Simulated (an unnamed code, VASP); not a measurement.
## TiAl: VASP beside the unnamed code

One calculation is typed for both programs; each brings its own data sets. How far apart do they land? Of the first pair: The two relaxations start from unlike cells of this crystal (the structure described is the unnamed code's start), so only their ends are compared.

Method: plane waves, with VASP 6.6.1 beside it; LDA, in the unnamed code.

## Step 1: The structure

The structure is cubic, space group Pm-3m (No. 221). The conventional cell has a = 3.018 Å, b = 3.018 Å, c = 3.018 Å, α = 90.00°, β = 90.00°, γ = 90.00°. Ti has 8 Al at 2.61 Å nearest. Al has 8 Ti at 2.61 Å nearest. Farther neighbours are not listed.

## Step 2: unnamed code: relaxation of cell and atoms, LDA, pair 1

The unnamed code runs on its default PAW (the set named soft_2) files.

The relaxed volume is the usual yardstick between codes: in a stiff, nearly cubic crystal its relative difference is about their pressure difference at one cell divided by the bulk modulus.

Contents of input.yaml:

```yaml
crystal:
  lattice:
    - [3.018, 0.0, 0.0]
    - [0.0, 3.018, 0.0]
    - [0.0, 0.0, 3.018]
  atoms:
    - { symbol: Ti, position: [0.5, 0.5, 0.5] }
    - { symbol: Al, position: [0.0, 0.0, 0.0] }
kpoints:
  mp_grid: { grid: [6, 6, 6] }
hamiltonian:
  xc: lda
scf:
  occupations: { method: gaussian, width: 0.1 }
output:
  forces: true
  stress: true
  eigenvalues: true
relax:
  adjacent_minimum: "off"
  f_tol: 0.05
  max_steps: 80
  cell: { stress_tol: 0.5 }
```

Command:

```bash
$ dft run input.yaml --threads 4 --pin off --max-ram 7168MiB --backend cpu --events-out ev --progress --plain --runs-dir out
```

Numbers of over 12 decimals in the logs are rounded to 6 here.

Output:

```text
The last accepted step is kept in <dir> (removed where the run ends without a failure and the disk answers)
Engine: dft, aarch64-unknown-linux-gnu
Pseudopotentials: kind: paw
Pseudopotential: Ti, paw, valence charge 12, recommended cutoff 420 eV (normal), Ti.paw
Pseudopotential: Al, paw, valence charge 3, recommended cutoff 420 eV (normal), Al.paw
Functional definition: SPW92
  exchange = slater_x
  correlation = pw_c
Crystal: 2 atoms, lattice volume = 27.489 Å³
Basis set: ecut = 420 eV, 515 PW (Γ)
Bands: 12, of which v1, the nominal top of the filled ones, is band 8 counted from 1 (7 counted from 0)
Symmetry: 48 space group operations
Space group: Pm-3m (ITA 221), of the structure as read, at distance tolerance 3.0e-5 Å
k-points: 20 of 216
Non-local potential: Ti, projectors of the file, l = 0: 3, l = 1: 2, l = 2: 3, l = 3: 1
Non-local potential: Al, projectors of the file, l = 0: 2, l = 1: 2, l = 2: 1
PAW form: soft (Blöchl's): semilocal exchange-correlation on the pseudo side does not see the compensation charge
PAW frozen core: Ti, regenerated for the run's functional, and the local potential with it (the file was generated under x = pbe(κ = 0.804, μ = 0.219515), c = pbe(β = 0.066725))
PAW frozen core: Al, regenerated for the run's functional, and the local potential with it (the file was generated under x = pbe(κ = 0.804, μ = 0.219515), c = pbe(β = 0.066725))
PAW one-centre angular grid: Ti, 590 points (default); XC on 64 Gauss nodes
PAW one-centre angular grid: Al, 110 points (default); XC on 64 Gauss nodes
Initial density: superposition of atomic densities (neutral atoms: chi_scale 0, normalization atom), corrected by the library's trained network
Initial wavefunctions: pseudopotential atomic-orbital guess
Functional: x = slater, c = lda
SCF iter   1: F=—  HF=-2963.617316 eV  |F-HF|=—  |Δ(HF+E_count)|=         —  Δρ=8.79e-3  dr2=3.10e-2  ethr=1.77e-3  ⟨swp⟩=5.0  Hψ=1238  notcnv=0
preconditioner: auto → none  [insulator: Δε(μ)=0.139 eV  Ē_g=5.984 eV  σ=0.100 eV  W_gap=0.67  n_scr=6 (ndim 8)  ℏωp=18.7 eV  f_vac=0.000  D(μ)=2.36/eV (n_scr^D=26)  ε∞_Penn≈10.8]
SCF iter   2: F=—  HF=-2963.610390 eV  |F-HF|=—  |Δ(HF+E_count)|=   6.93e-3  Δρ=3.47e-3  dr2=4.35e-3  ethr=2.07e-4  ⟨swp⟩=1.0  Hψ=400  notcnv=0
SCF iter   3: F=—  HF=-2963.609341 eV  |F-HF|=—  |Δ(HF+E_count)|=   1.05e-3  Δρ=3.45e-4  dr2=2.27e-5  ethr=2.90e-5  ⟨swp⟩=2.0  Hψ=279  notcnv=0  defer=1
SCF iter   4: F=—  HF=-2963.609347 eV  |F-HF|=—  |Δ(HF+E_count)|=   5.65e-6  Δρ=6.62e-5  dr2=4.57e-7  ethr=1.51e-7  ⟨swp⟩=2.0  Hψ=313  notcnv=0  defer=1
iter 5 did not close the SCF: its close was put off for the readings that it lacked (scf_convergence_deferred on its scf_iter line)
SCF iter   5: F=-2963.609347 eV  HF=-2963.609347 eV  |F-HF|=1.59e-9  |Δ(HF+E_count)|=   1.71e-7  Δρ=3.50e-6  dr2=2.79e-9  ethr=3.05e-9  ⟨swp⟩=2.1  Hψ=304  notcnv=0  defer=1
SCF iter   6: F=-2963.609347 eV  HF=-2963.609347 eV  |F-HF|=8.19e-12  |Δ(HF+E_count)|=  3.83e-10  Δρ=3.14e-7  dr2=1.97e-11  ethr=1.86e-11  ⟨swp⟩=2.6  Hψ=794  notcnv=0
SCF 1 converged in 6 iterations: F = -2963.609347 eV  dr2 = 1.97e-11
  greatest PAW one-centre occupation: 0.999 electrons in one spin orbital (limit 2), on the Ti atom at site 0 (counted from 0), in its partial waves of l = 0
relax step   1: F+E_penalty+E_count = -2963.60934713 eV  Δ(F+E_penalty+E_count) = +0.000e0 eV  max|allowed force component| = 3.510e-29 eV/Å  Δτ_max = 0.0000 Å  P = +15.892 GPa  Ω = 27.489 Å³  (6 SCF iters, dr2 threshold 1.00e-7 eV, accepted)
[...]
relax step   2: F+E_penalty+E_count = -2963.74218237 eV  Δ(F+E_penalty+E_count) = -1.328e-1 eV  max|allowed force component| = 5.218e-30 eV/Å  Δτ_max = 0.0000 Å  P = -0.300 GPa  Ω = 30.489 Å³  energy of the carried Pulay correction = -1.153e-3 eV  (6 SCF iters, dr2 threshold 2.00e-7 eV, accepted)
[...]
relax step   3: F+E_penalty+E_count = -2963.74472347 eV  Δ(F+E_penalty+E_count) = -2.541e-3 eV  max|allowed force component| = 2.095e-30 eV/Å  Δτ_max = 0.0000 Å  P = -0.130 GPa  Ω = 30.489 Å³  stress off target by 1.30e-1 GPa  SCF on the basis re-selected at this cell (its energy is not comparable with the rows above)  (6 SCF iters)
basis re-selected at this cell: Δ(F+E_penalty+E_count) = -2.541e-3 eV, ΔP = +0.170 GPa vs the last step (what re-selecting the basis moved, of the pressure what is left beyond the Pulay correction that the steps carried, after the strain that the cell walked since its last selection, with what the two solves' SCF thresholds leave and, on support functions, any second-order correction that the steps lacked; it is no m [...]
SCF converged after 6 iterations
Free energy (F): -2963.744723 eV
Harris-Foulkes:  -2963.744723 eV  (|F-HF|=1.36e-12)
Internal energy: -2963.732341 eV  (E = F + TS)
E sigma→0 (E₀):  -2963.738532 eV
Entropy (-TS):   -0.012383 eV (-6.191 meV/atom)
Fermi energy:    11.881127 eV
--- Per-component energies (eV) ---
  E_band       = -152.789101
  E_kinetic    = 298.589516
  E_local      = -999.552816  (includes V_loc(G=0)·N_el)
  E_nonlocal   = 24.127149
  E_hartree    = 426.706349
  E_xc         = -137.246804
  E_vxc        = -152.533305  (∫ρ·V_xc dr)
  E_paw        = -1443.201388  (= ΣΔE_a)
  E_vpaw       = -176.832441  (= ΣTr[D̂ρ^β])
  E_aug_tail   = 0.000099  (compensation charges beyond the density's cutoff)
  E_ewald      = -1133.536112
  E_core_change = 0.381667  (= ΣΔE_core)
  E_smearing   = -0.012383  (= −TS)
  E_closure    = 0.000000  (closes the sum)
  Σ components = -2963.744723   (vs F -2963.744723, Δ=0.00e0)
--- Forces (eV/Å), atoms counted from 1 ---
  atom   1  Ti    -0.00000000    -0.00000000     0.00000000
  atom   2  Al     0.00000000    -0.00000000     0.00000000
  max |Σ_I F_I| component: 4.22e-30 eV/Å
--- Stress (GPa, compression-positive) ---
       -0.130089       0.000000       0.000000
        0.000000      -0.130089       0.000000
        0.000000       0.000000      -0.130089
  P = ⅓ Tr σ = -0.1301 GPa (-1.301 kbar)
--- Band table (eV; the first three rows and the last of 20) ---
  k-point 0: bands = [... 4 lower, 2.4402, 10.3367, 10.3367, 13.7541, 13.7541, 13.7541, 16.5438, 16.5438]
  k-point 1: bands = [... 4 lower, 2.8992, 10.0494, 10.5395, 13.1248, 13.1248, 13.8090, 15.3018, 17.5029]
  k-point 2: bands = [... 4 lower, 4.2001, 8.5177, 11.0069, 12.3130, 12.3130, 13.9219, 14.8304, 19.1608]
  k-point 19: bands = [... 4 lower, 8.6340, 8.6340, 8.6340, 12.7333, 14.8961, 14.8961, 15.0075, 15.0075]
--- Relaxed structure (2 steps of the walk, 2 accepted, 1 SCFs on fresh bases) ---
  F+E_penalty+E_count = -2963.74472347 eV   max|allowed force component| = 2.095e-30 eV/Å   (the final SCF, on the basis selected at the relaxed cell)
  cell:  # Å, volume = 30.4892 Å³
    - [3.124032, 0, 0]
    - [0, 3.124032, 0]
    - [0, 0, 3.124032]
  atoms:
    - { symbol: Ti, position: [0.5, 0.5, 0.5] }
    - { symbol: Al, position: [0, 0, 0] }
```

The job ended after 0.75 s (4 threads of Arm Neoverse V2, shared host; peak memory 0.27 GiB).

In the SCF lines HF is the Harris–Foulkes energy and dr2 the Hartree energy of the density residual, in eV; the loop may stop once dr2 is under the threshold and the program's other checks hold. Hψ counts applications of the Hamiltonian.

## Step 3: VASP: relaxation of cell and atoms, LDA, pair 1

Its own start cell and the same functional (in two slightly different forms), mesh and smearing now go to VASP, with its own data sets.

Lines of VASP's logs that name or quote its potential files are left out.

Contents of INCAR:

```
SYSTEM = TiAl
PREC = Accurate
ENCUT = 500
EDIFF = 1E-07
NELM = 120
ISMEAR = 0
SIGMA = 0.1
LREAL = .FALSE.
ALGO = Normal
GGA = CA
NBANDS = 13
LASPH = .TRUE.
LORBIT = 11
LWAVE = .FALSE.
LCHARG = .FALSE.
ISIF = 3
IBRION = 2
NSW = 80
EDIFFG = -0.005
GGA_COMPAT = .FALSE.
NELMIN = 4
KPAR = 2
```

Contents of POSCAR:

```
TiAl
1.0
    3.1232394848      0.0000000000      0.0000000000
    0.0000000000      3.1232394848      0.0000000000
    0.0000000000      0.0000000000      3.1232394848
Ti Al
1 1
Direct
    0.5000000000      0.5000000000      0.5000000000
    0.0000000000      0.0000000000      0.0000000000
```

Contents of KPOINTS:

```
Automatic mesh
0
Gamma
6 6 6
0 0 0
```

The projector-augmented-wave data sets are Ti_sv and Al (LDA family, release 64).

Command:

```bash
$ mpirun -np 2 vasp_std
```

Output:

```text
[banner, memory and clock lines left out]
running    2 mpi-ranks, on    1 nodes
 distrk:  each k-point on    1 cores,    2 groups
 distr:  one band on    1 cores,    1 groups

 POSCAR found type information on POSCAR TiAl
 POSCAR found :  2 types and       2 ions
 LDA part: xc-table for (Slater(with rela. corr.)+CA(PZ))
 , standard interpolation
 POSCAR, INCAR and KPOINTS ok, starting setup
 FFT: planning ... GRIDC
 FFT: planning ... GRID_SOFT
 FFT: planning ... GRID
 WAVECAR not read
 entering main loop
       N       E                     dE             d eps       ncg     rms          rms(c)
DAV:   1     0.991429480194E+02    0.99143E+02   -0.70956E+03   520   0.115E+03
DAV:   2    -0.567049213499E+01   -0.10481E+03   -0.10133E+03   555   0.307E+02
DAV:   3    -0.142376356469E+02   -0.85671E+01   -0.82060E+01   892   0.774E+01
DAV:   4    -0.148392302686E+02   -0.60159E+00   -0.59928E+00   659   0.154E+01
DAV:   5    -0.148581719202E+02   -0.18942E-01   -0.18939E-01   702   0.263E+00    0.101E+01
DAV:   6    -0.133712982088E+02    0.14869E+01   -0.62732E+00   575   0.318E+01    0.277E+00
DAV:   7    -0.133181953971E+02    0.53103E-01   -0.44009E-01   583   0.852E+00    0.181E+00
DAV:   8    -0.133061407173E+02    0.12055E-01   -0.49607E-02   657   0.203E+00    0.450E-01
DAV:   9    -0.133049025071E+02    0.12382E-02   -0.83507E-03   603   0.116E+00    0.159E-01
DAV:  10    -0.133049898806E+02   -0.87374E-04   -0.39092E-04   619   0.233E-01    0.355E-02
DAV:  11    -0.133049933445E+02   -0.34638E-05   -0.12727E-04   741   0.115E-01    0.169E-02
DAV:  12    -0.133049916032E+02    0.17412E-05   -0.42400E-06   600   0.255E-02    0.767E-03
DAV:  13    -0.133049910651E+02    0.53817E-06   -0.17091E-06   683   0.137E-02    0.902E-04
DAV:  14    -0.133049910802E+02   -0.15130E-07   -0.69160E-08   402   0.214E-03
   1 F= -.13304991E+02 E0= -.13298731E+02  d E =-.133050E+02
 curvature:   0.00 expect dE= 0.000E+00 dE for cont linesearch  0.000E+00
 trial: gam= 0.00000 g(F)=  0.000E+00 g(S)=  0.305E-04 ort = 0.000E+00 (trialstep = 0.100E+01)
 search vector abs. value=  0.305E-04
 bond charge predicted
       N       E                     dE             d eps       ncg     rms          rms(c)
DAV:   1    -0.133054894256E+02   -0.49836E-03   -0.87870E-03   565   0.132E+00    0.197E-01
DAV:   2    -0.133050173239E+02    0.47210E-03   -0.23109E-03   563   0.661E-01    0.443E-02
DAV:   3    -0.133049796649E+02    0.37659E-04   -0.18473E-04   608   0.150E-01    0.115E-02
DAV:   4    -0.133049855551E+02   -0.58902E-05   -0.46540E-05   648   0.399E-02    0.104E-02
DAV:   5    -0.133049929611E+02   -0.74060E-05   -0.84393E-06   688   0.184E-02    0.376E-03
DAV:   6    -0.133049945210E+02   -0.15599E-05   -0.51335E-06   746   0.939E-03    0.299E-03
DAV:   7    -0.133049946850E+02   -0.16403E-06   -0.46107E-07   538   0.719E-03    0.102E-03
DAV:   8    -0.133049946815E+02    0.35404E-08   -0.34587E-08   333   0.209E-03
   2 F= -.13304995E+02 E0= -.13298725E+02  d E =-.360129E-05
 trial-energy change:   -0.000004  1 .order   -0.000004   -0.000030    0.000022
 step:   0.5641(harm=  0.5765)  dis= 0.00000  next Energy=   -13.305000 (dE=-0.852E-05)
 bond charge predicted
       N       E                     dE             d eps       ncg     rms          rms(c)
DAV:   1    -0.133050931158E+02   -0.98431E-04   -0.16674E-03   565   0.574E-01    0.853E-02
DAV:   2    -0.133050037832E+02    0.89333E-04   -0.43416E-04   573   0.287E-01    0.192E-02
DAV:   3    -0.133049967862E+02    0.69971E-05   -0.34599E-05   620   0.646E-02    0.508E-03
DAV:   4    -0.133049979201E+02   -0.11339E-05   -0.91894E-06   651   0.179E-02    0.456E-03
DAV:   5    -0.133049993139E+02   -0.13938E-05   -0.15690E-06   670   0.806E-03    0.162E-03
DAV:   6    -0.133049996287E+02   -0.31479E-06   -0.10408E-06   736   0.414E-03    0.126E-03
DAV:   7    -0.133049996575E+02   -0.28807E-07   -0.73765E-08   357   0.312E-03
   3 F= -.13305000E+02 E0= -.13298734E+02  d E =-.857729E-05
 curvature:  -0.29 expect dE=-0.120E-08 dE for cont linesearch -0.120E-08
 trial: gam= 0.00000 g(F)=  0.477E-64 g(S)=  0.417E-08 ort =-0.356E-06 (trialstep = 0.913E+00)
 search vector abs. value=  0.427E-08
 reached required accuracy - stopping structural energy minimisation
```

Parts of OUTCAR (step 3):

```text
ion  position               nearest neighbor table
   1  0.500  0.500  0.500-   2 2.70   2 2.70   2 2.70   2 2.70   2 2.70   2 2.70   2 2.70   2 2.70

  LATTYP: Found a simple cubic cell.
 ALAT       =     3.1232394848

 Subroutine GETGRP returns: Found 48 space group operations
 (whereof 48 operations were pure point group operations)

The static configuration has the point symmetry O_h .

 Found     20 irreducible k-points:

   k-points           NKPTS =     20   k-points in BZ     NKDIM =     20   number of bands    NBANDS=     13

   dimension x,y,z NGX =    24 NGY =   24 NGZ =   24
   dimension x,y,z NGXF=    48 NGYF=   48 NGZF=   48

   ENCUT  =  500.0 eV  36.75 Ry    6.06 a.u.   5.69  5.69  5.69*2*pi/ulx,y,z

   NELECT =      15.0000    total number of electrons

 k-points in reciprocal lattice and weights: Automatic mesh
   0.00000000  0.00000000  0.00000000       0.005
   0.16666667  0.00000000  0.00000000       0.028
   0.33333333  0.00000000  0.00000000       0.028
   0.50000000  0.00000000  0.00000000       0.014
   0.16666667  0.16666667  0.00000000       0.056
   0.33333333  0.16666667  0.00000000       0.111
   0.50000000  0.16666667  0.00000000       0.056
   0.33333333  0.33333333  0.00000000       0.056
   0.50000000  0.33333333  0.00000000       0.056
[...]
0.50000000  0.50000000  0.33333333       0.028
   0.50000000  0.50000000  0.50000000       0.005

 average (electrostatic) potential at core
       1 -71.5775       2 -69.0300

 E-fermi :   9.0940

 k-point     1 :       0.0000    0.0000    0.0000
  band No.  band energies     occupation
    ...
      3     -23.5745      2.00000
      4     -23.5745      2.00000
      5      -0.3381      2.00000
      6       7.5520      2.00000
      7       7.5520      2.00000
      8      10.9635      0.00000
      9      10.9635      0.00000
     10      10.9635      0.00000
     11      13.7607      0.00000
     12      13.7607      0.00000
    ...

 k-point     2 :       0.1667    0.0000    0.0000
  band No.  band energies     occupation
    ...
      3     -23.5698      2.00000
      4     -23.5698      2.00000
      5       0.1203      2.00000
      6       7.2651      2.00000
      7       7.7544      2.00000
      8      10.3351      0.00000
      9      10.3351      0.00000
     10      11.0179      0.00000
     11      12.5162      0.00000
     12      14.7207      0.00000
    ...

 k-point     3 :       0.3333    0.0000    0.0000
  band No.  band energies     occupation
    ...
      3     -23.5602      2.00000
      4     -23.5602      2.00000
      5       1.4199      2.00000
      6       5.7341      2.00000
      7       8.2207      2.00000
      8       9.5240      0.00000
      9       9.5240      0.00000
     10      11.1296      0.00000
     11      12.0408      0.00000
     12      16.4026      0.00000
    ...

  Total       -0.0002400     -0.0002400     -0.0002400     -0.0000000      0.0000000     -0.0000000
  in kB       -0.0126084     -0.0126084     -0.0126084     -0.0000000      0.0000000     -0.0000000
  external PRESSURE =      -0.0126084 kB  Pullay stress =       0.0000000 kB

  energy-cutoff  :      500.00
  volume of cell :       30.49
      direct lattice vectors                 reciprocal lattice vectors
     3.124111836 -0.000000000 -0.000000000     0.320090974  0.000000000 -0.000000000
    -0.000000000  3.124111836 -0.000000000     0.000000000  0.320090974 -0.000000000
     0.000000000  0.000000000  3.124111836     0.000000000  0.000000000  0.320090974

 POSITION                                       TOTAL-FORCE (eV/Angst)
 -----------------------------------------------------------------------------------
      1.56206      1.56206      1.56206         0.000000     -0.000000      0.000000
      0.00000      0.00000      0.00000        -0.000000      0.000000      0.000000
 -----------------------------------------------------------------------------------
    total drift:                                0.000000     -0.000000     -0.000000

  FREE ENERGIE OF THE ION-ELECTRON SYSTEM (eV)
  ---------------------------------------------------
  free  energy   TOTEN  =       -13.3049996575 eV

  energy  without entropy=      -13.2924684141  energy(sigma->0) =      -13.29873404

 reached required accuracy - stopping structural energy minimisation

 total charge
# of ion       s       p       d       tot
------------------------------------------
    1        2.202   6.134   2.036  10.372
    2        0.434   0.425   0.000   0.858
--------------------------------------------------
tot          2.635   6.559   2.036  11.231

[... 3 further parts left out ...]
```

## Step 4: Side by side

Known differences besides the potentials themselves: the two LDA forms differ slightly; the cutoff is 420 eV in the unnamed code and 500 eV in VASP; VASP's log shows a relativistic correction to its local exchange, the unnamed code's none; the unnamed code adds a Pulay correction to the stress that steers its cell, VASP none. Total energies have different zeros and are not compared.

Both answers:

```csv
quantity,unnamed code,VASP,difference
volume (Å³),30.49,30.49,-0.01 %
"edge a after relaxation, in the typed setting (Å)",3.124,3.124,+0.00 %
```

(Continued in part 2 of 2.)

[Lines on the potential files, build, host, timing and source positions are cut from VASP's logs without a mark.]

[Logs are printed without paths, hosts, clocks, repeated set-up lines and the standing remarks that a program may print on its own settings, such as how far it seeks lower states.]

[Hosts, paths, dates, database ids (printed as entryN), source tags and the programs' standing remarks are cut or masked in the printed files.]

[VASP runs that did not converge can be left out without a line of their own.]
